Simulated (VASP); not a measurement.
# DyAl (Pm-3m) in VASP: notebook, part 2 of 2

VASP 6.6.1.

## (3) Electric field gradients, PBEsol, collinear spin, ferromagnetic start (21.64 Å³/atom)

This run uses another cell than the first one, of 21.64 Å³/atom.

Contents of INCAR:

```
ALGO     = Normal         # electronic algorithm
EDIFF    = 1E-8           # SCF threshold, eV
ENCUT    = 520            # plane-wave cutoff, eV
GGA      = PS             # functional
ISIF     = 2              # what is computed and relaxed
ISMEAR   = -1             # smearing method
ISPIN    = 2              # spin polarisation
LASPH    = True           # aspherical terms in the spheres
LCHARG   = False          # write CHGCAR
LEFG     = True         
LMAXMIX  = 6              # l up to which the mixer works
LORBIT   = 11             # projections on sites
LREAL    = False          # projectors in reciprocal space
LWAVE    = False          # write WAVECAR
MAGMOM   = 5 0            # initial moments
NBANDS   = 22             # bands
NELM     = 150            # most SCF steps
PREC     = Accurate       # precision mode
SIGMA    = 0.05           # smearing width, eV
```

Contents of KPOINTS:

```
k-points
0
Gamma
  11 11 11
```

Contents of POSCAR:

```
DyAl
1.0
    3.5110312290      0.0000000000      0.0000000000
    0.0000000000      3.5110312290      0.0000000000
    0.0000000000      0.0000000000      3.5110312290
Dy Al
1 1
Direct
    0.5000000000      0.5000000000      0.5000000000
    0.0000000000      0.0000000000      0.0000000000
```

Potentials or basis: VASP PAW PBE potentials, release 64 (Dy, Al).

The run is started by

```bash
cat potpaw_PBE.64/Dy/POTCAR potpaw_PBE.64/Al/POTCAR > POTCAR
mpirun -np 1 vasp_std > vasp.out
```

OUTCAR:

```text
EDIFF = 1E-8
   ENCUT = 520
   GGA = PS
   ISIF = 2
   ISMEAR = -1
   ISPIN = 2
   LASPH = True
   LORBIT = 11
   LREAL = False
   NELM = 150
   PREC = Accurate

 ion  position               nearest neighbor table
   1  0.500  0.500  0.500-   2 3.04   2 3.04   2 3.04   2 3.04   2 3.04   2 3.04   2 3.04   2 3.04

   2  0.000  0.000  0.000-   1 3.04   1 3.04   1 3.04   1 3.04   1 3.04   1 3.04   1 3.04   1 3.04

  LATTYP: Found a simple cubic cell.
 ALAT       =     3.5110312290

  Lattice vectors:

 A1 = (   3.5110312290,   0.0000000000,   0.0000000000)
 A2 = (   0.0000000000,   3.5110312290,   0.0000000000)
 A3 = (   0.0000000000,   0.0000000000,   3.5110312290)

Analysis of symmetry for initial positions (statically):
=====================================================================
 Subroutine PRICEL returns:
 Original cell was already a primitive cell.

 Routine SETGRP: Setting up the symmetry group for a
 simple cubic supercell.
[... 1420 lines left out ...]
    total drift:                                0.000000      0.000000      0.000000

  FREE ENERGIE OF THE ION-ELECTRON SYSTEM (eV)
  ---------------------------------------------------
  free  energy   TOTEN  =       -12.9497711660 eV

  energy  without entropy=      -12.8463168785  energy(sigma->0) =      -12.89804402

 Electric field gradients (V/A^2)
---------------------------------------------------------------------
 ion       V_xx      V_yy      V_zz      V_xy      V_xz      V_yz
---------------------------------------------------------------------
   1       0.000    -0.000    -0.000     0.000    -0.000     0.000
   2       0.000     0.000     0.000     0.000     0.000     0.000
---------------------------------------------------------------------

 Electric field gradients after diagonalization (V/A^2)
 (convention: |V_zz| > |V_xx| > |V_yy|)
----------------------------------------------------------------------
 ion       V_xx      V_yy      V_zz     asymmetry (V_yy - V_xx)/ V_zz
----------------------------------------------------------------------
   1      -0.000     0.000    -0.000      -1.117
   2       0.000     0.000     0.000      -0.695
----------------------------------------------------------------------

           NMR quadrupolar parameters

 Cq : quadrupolar parameter    Cq=e*Q*V_zz/h
 eta: asymmetry parameters     (V_yy - V_xx)/ V_zz
 Q  : nuclear electric quadrupole moment in mb (millibarn)
----------------------------------------------------------------------
 ion       Cq(MHz)       eta       Q (mb)
----------------------------------------------------------------------
   1      -0.000      -1.117       1.000
   2       0.000      -0.695       1.000
----------------------------------------------------------------------

 total charge

# of ion       s       p       d       f       tot
--------------------------------------------------
    1        2.122   5.840   0.649   9.202  17.813
    2        0.453   0.362   0.000   0.000   0.816
--------------------------------------------------
tot          2.576   6.203   0.649   9.202  18.629

 magnetization (x)

# of ion       s       p       d       f       tot
--------------------------------------------------
    1        0.006  -0.045   0.058   4.646   4.666
    2       -0.010  -0.010   0.000   0.000  -0.020
--------------------------------------------------
tot         -0.003  -0.056   0.058   4.646   4.646
```

OSZICAR:

```text
N       E                     dE             d eps       ncg     rms          rms(c)
DAV:   1     0.115108090572E+03    0.11511E+03   -0.77418E+03  6974   0.499E+03
DAV:   2     0.488153330763E+01   -0.11023E+03   -0.10135E+03  6764   0.429E+02
DAV:   3    -0.107585522143E+02   -0.15640E+02   -0.14947E+02  7480   0.953E+01
DAV:   4    -0.131083028729E+02   -0.23498E+01   -0.23172E+01  9342   0.253E+01
[... 42 lines left out ...]
DAV:  47    -0.129497713296E+02   -0.35851E-06   -0.21828E-06  6872   0.397E-02    0.446E-02
DAV:  48    -0.129497711969E+02    0.13269E-06   -0.35804E-07  8134   0.153E-02    0.209E-02
DAV:  49    -0.129497712210E+02   -0.24104E-07   -0.24999E-08  6234   0.284E-03    0.296E-02
DAV:  50    -0.129497711569E+02    0.64122E-07   -0.10424E-07  5378   0.103E-02    0.107E-02
DAV:  51    -0.129497711660E+02   -0.91659E-08   -0.25433E-08  4352   0.401E-03
   1 F= -.12949771E+02 E0= -.12898044E+02  d E =-.103454E+00  mag=     4.7303
```

stdout:

```text
POSCAR found type information on POSCAR DyAl
 POSCAR found :  2 types and       2 ions
 scaLAPACK will be used
 -----------------------------------------------------------------------------
|                                                                             |
|                                                                             |
|     You enforced a specific xc type in the INCAR file but a different       |
|     I HOPE YOU KNOW WHAT YOU ARE DOING!                                     |
|                                                                             |
 -----------------------------------------------------------------------------

 LDA part: xc-table for (Slater+PW92), standard interpolation
 POSCAR, INCAR and KPOINTS ok, starting setup
 FFT: planning ... GRIDC
 FFT: planning ... GRID_SOFT
 FFT: planning ... GRID
 WAVECAR not read
 entering main loop
ion   1

ion   2
```

It took 3.2 min on 1 thread of Intel Xeon 6975P-C (Granite Rapids), shared host; peak memory 0.24 GiB.

Results:

- Free energy: -12.9498 eV
- Pressure: 2.6 GPa
- Net moment: 4.73 μB per cell
- Site moments: Dy +4.67; Al -0.02 μB
- Largest electric field gradient by atom: zero within the noise of the run
- Valence electrons inside the program's atomic spheres: Dy 17.81; Al 0.82

Caveat: the magnetic or orbital state may not be the lowest; the PAW data sets were made with another functional, which shifts forces and pressure a little; semilocal functionals describe open f shells poorly, which spoils levels, moments and volumes. The state reached can hang on the start; a lower one may exist.
